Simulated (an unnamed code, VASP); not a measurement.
# Cross-check of BiPO4 (P2_1/m) between VASP and the unnamed code

One calculation is typed for both programs; each brings its own data sets. How far apart do they land? The cell is taken from a series of runs on this material, whose earlier steps may have relaxed, scaled, displaced or heated it; both programs get it as it stands.

Calculated with the unnamed code; plane waves, with VASP 6.6.1 beside it; PBE0 form with 23.2 % exact exchange.

### 1. The structure

The cell holds 48 atoms: 8 Bi, 8 P and 32 O. Cell: a = 10.039 Å, b = 9.602 Å, c = 10.039 Å, α = 122.6°, β = 88.4°, γ = 122.5°.

### 2. VASP: single point, PBE0 form with 23.2 % exact exchange

A single point takes one fixed geometry, so differences don't come from the geometry; what else differs is listed under the comparison.

Lines of VASP's logs that name or quote its potential files are left out.

The run reads the wave functions of an earlier VASP run, which isn't shown here.

INCAR reads:

```
SYSTEM = BiPO4
PREC = Accurate
ENCUT = 520
EDIFF = 1E-06
NELM = 100
ISMEAR = 0
SIGMA = 0.01
LREAL = Auto
ALGO = Normal
LHFCALC = .TRUE.
AEXX = 0.232
GGA = PE
LASPH = .TRUE.
NBANDS = 209
PRECFOCK = Fast
LORBIT = 11
LWAVE = .FALSE.
LCHARG = .FALSE.
ISIF = 2
```

POSCAR reads:

```
BiPO4
1.0
   -5.1516802700      7.1984227100      4.7346906100
    4.2922266600     -7.1984227100      4.6866530400
    5.1516802700      7.1984227100     -4.7346906100
Bi P O
8 8 32
Direct
    0.4391769685      0.1388617262      0.4496847577
    0.4391769685      0.6388617262      0.9496847577
    0.9391769685      0.1388617262      0.9496847577
    0.9391769685      0.6388617262      0.4496847577
    0.0608230315      0.3611382738      0.5503152423
    0.0608230315      0.8611382738      0.0503152423
    0.5608230315      0.3611382738      0.0503152423
    0.5608230315      0.8611382738      0.5503152423
    0.1923808050      0.1590546709      0.7166738659
    0.1923808050      0.6590546709      0.2166738659
    0.6923808050      0.1590546709      0.2166738659
    0.6923808050      0.6590546709      0.7166738659
    0.3076191950      0.3409453291      0.2833261341
    0.3076191950      0.8409453291      0.7833261341
    0.8076191950      0.3409453291      0.7833261341
    0.8076191950      0.8409453291      0.2833261341
    0.1896554260      0.3097217795      0.7021130232
    0.1896554260      0.8097217795      0.2021130232
    0.6896554260      0.3097217795      0.2021130232
    0.6896554260      0.8097217795      0.7021130232
    0.4637967664      0.4652435401      0.2514467736
    0.4637967664      0.9652435401      0.7514467736
    0.9637967664      0.4652435401      0.7514467736
    0.9637967664      0.9652435401      0.2514467736
    0.1423912437      0.1902782205      0.1299336465
    0.1423912437      0.6902782205      0.6299336465
    0.6423912437      0.1902782205      0.6299336465
    0.6423912437      0.6902782205      0.1299336465
    0.3103445740      0.1902782205      0.2978869768
    0.3103445740      0.6902782205      0.7978869768
    0.8103445740      0.1902782205      0.7978869768
    0.8103445740      0.6902782205      0.2978869768
    0.3576087563      0.3097217795      0.8700663535
    0.3576087563      0.8097217795      0.3700663535
    0.8576087563      0.3097217795      0.3700663535
    0.8576087563      0.8097217795      0.8700663535
    0.0362032336      0.0347564599      0.7485532264
    0.0362032336      0.5347564599      0.2485532264
    0.5362032336      0.0347564599      0.2485532264
    0.5362032336      0.5347564599      0.7485532264
    0.1896399860      0.9947428864      0.5551029004
    0.1896399860      0.4947428864      0.0551029004
    0.6896399860      0.9947428864      0.0551029004
    0.6896399860      0.4947428864      0.5551029004
    0.3103600140      0.5052571136      0.4448970996
    0.3103600140      0.0052571136      0.9448970996
    0.8103600140      0.5052571136      0.9448970996
    0.8103600140      0.0052571136      0.4448970996
```

KPOINTS reads:

```
Automatic mesh
0
Gamma
1 1 1
0 0 0
```

Potentials, in the order of the species: Bi_d, P and O (PBE family, release 64).

The run is started by

```bash
$ export OMP_NUM_THREADS=3
$ mpirun -np 1 vasp_gam
```

Numbers of over 12 decimals in the logs are rounded to 6 here.

What it wrote:

```text
[banner, memory and clock lines left out]
running    1 mpi-ranks, on    1 nodes
[...]
Offloading initialized ...    1 GPUs detected
[...]
LDA part: xc-table for (Slater+PW92), standard interpolation
 found WAVECAR, reading the header
 POSCAR, INCAR and KPOINTS ok, starting setup
[...]
reading WAVECAR
 the WAVECAR file was read successfully
 initial charge from wavefunction
 entering main loop
       N       E                     dE             d eps       ncg     rms          rms(c)
DAV:   1    -0.429925846966E+03   -0.42993E+03   -0.68042E+00   492   0.932E+00    0.461E+00
DAV:   2    -0.430105400391E+03   -0.17955E+00   -0.10408E+00   500   0.244E+00    0.465E+00
DAV:   3    -0.430077977606E+03    0.27423E-01   -0.72403E-02   604   0.954E-01    0.286E+00
DAV:   4    -0.430071997561E+03    0.59800E-02   -0.21743E-02   588   0.416E-01    0.163E+00
[...]
DAV:   8    -0.430069432032E+03    0.55601E-04   -0.38625E-05   572   0.246E-02    0.154E-01
DAV:   9    -0.430069420025E+03    0.12007E-04   -0.17992E-05   540   0.145E-02    0.848E-02
DAV:  10    -0.430069419965E+03    0.59808E-07   -0.49761E-06   444   0.772E-03
   1 F= -.43006942E+03 E0= -.43006942E+03  d E =-.382350E-16
```

Hardware: 1 × NVIDIA H100 80GB HBM3 (shared with other runs) with 1 MPI rank × 3 threads of AMD EPYC 7R13 (Zen 3), shared host.

OUTCAR, selected parts (step 2):

```text
  Total        4.9372316     -5.9381530     10.0775726     -0.0000000      0.0000000     -4.2567351
  in kB       12.3564513    -14.8614659     25.2212262     -0.0000000      0.0000000    -10.6533671
  external PRESSURE =       7.5720705 kB  Pullay stress =       0.0000000 kB

 POSITION                                       TOTAL-FORCE (eV/Angst)
 -----------------------------------------------------------------------------------
      0.65016      5.39882      0.60105         0.073233      0.000000     -0.020232
      5.37211      5.39882      0.57703         0.073233      0.000000     -0.020232
      0.65016     12.59724      0.60105         0.073233      0.000000     -0.020232
      0.22043      5.39882      5.31172         0.073233      0.000000     -0.020232
      4.07179      1.79961     -0.62506        -0.073233     -0.000000      0.020232
      3.64207     -5.39882      4.08561        -0.073233     -0.000000      0.020232
     -1.07989      1.79961      4.10963        -0.073233     -0.000000      0.020232
      3.64207      1.79961      4.08561        -0.073233     -0.000000      0.020232
      3.38369      5.39882     -1.73693        -0.002934     -0.000000     -0.004838
      2.95396     -1.79961      2.97374        -0.002934     -0.000000     -0.004838
     -1.76799      5.39882      2.99776        -0.002934     -0.000000     -0.004838
      2.95396      5.39882      2.97374        -0.002934     -0.000000     -0.004838
      1.33826      1.79961      1.71291         0.002934      0.000000      0.004838
      6.06022      1.79961      1.68889         0.002934     -0.000000      0.004838
[...]
-----------------------------------------------------------------------------------
    total drift:                                0.000135     -0.000024      0.000005

  FREE ENERGIE OF THE ION-ELECTRON SYSTEM (eV)
  ---------------------------------------------------
  free  energy   TOTEN  =      -430.0694199649 eV

  energy  without entropy=     -430.0694199649  energy(sigma->0) =     -430.06941996

[... 3 further parts left out ...]
[key lines of the parts left out:]
E-fermi :   2.7065
```

The k-mesh is coarse for unscreened exact exchange, which converges slowly with it.

(Part 1 of 2 ends here.)

[Lines on the potential files, build, host, timing and source positions are cut from VASP's logs without a mark.]

[Logs are printed without paths, hosts, clocks, repeated set-up lines and the standing remarks that a program may print on its own settings, such as how far it seeks lower states.]

[Hosts, paths, dates, database ids (printed as entryN), source tags and the programs' standing remarks are cut or masked in the printed files.]

[VASP runs that did not converge can be left out without a line of their own.]
